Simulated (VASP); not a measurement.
Wanted: the native input for a VASP 6.6.1 run.

```
Task                   : single point
Functional             : PBEsol
Potentials or basis    : VASP PAW PBE potentials, release 64 (Mg, Zn)
Cutoff                 : 520 eV
k mesh                 : 8 × 8 × 3
Occupations            : fermi-dirac, width 0.05 eV
Spin                   : no spin polarisation
Dipole correction      : no
Further INCAR settings : ALGO = Normal; EDIFF = 1e-06; NBANDS = 27
```

The structure of MgZn3 lies in POSCAR:

```
MgZn3
1.0
    2.8786004392      0.0000000028      0.0000000000
   -1.4393002220      2.4929411063      0.0000000000
    0.0000000000      0.0000000000      8.7975988941
Mg Zn
1 3
Direct
    0.6666666667      0.3333333333      0.5000000000
    0.6666666667      0.3333333333      0.0000000000
    0.0000000000      0.0000000000      0.7622900392
    0.0000000000      0.0000000000      0.2377099608
```

The cell comes from a database or a generator and needn't be the stable form of this composition.

These files were run (other wordings do the same):

INCAR

```
PREC = Accurate ; ENCUT = 520
EDIFF = 1E-6 ; ISMEAR = -1
SIGMA = 0.05 ; LREAL = F
LASPH = T ; NELM = 100
ALGO = Normal ; ISIF = 2
LWAVE = F ; LCHARG = F
GGA = PS ; NBANDS = 27
```

KPOINTS

```
Automatic mesh
0
Gamma
  8 8 3
```

Potentials or basis: VASP PAW PBE potentials, release 64 (Mg, Zn).

Command:

```console
$ cat potpaw_PBE.64/Mg/POTCAR potpaw_PBE.64/Zn/POTCAR > POTCAR
$ mpirun -np 1 vasp_std > vasp.out
```

It gave:

```yaml
Pressure: 0.3 GPa
Largest_force: 0.018 eV/Å
Band_gap_on_the_k_mesh: none (metal or under the smearing width)
```

Caveat: the PAW data sets were made with another functional, which shifts forces and pressure a little.

Wall time 18 s on 1 thread of Intel(R) Xeon(R) 6975P-C (Granite Rapids), on a shared host, peak memory 0.19 GiB.
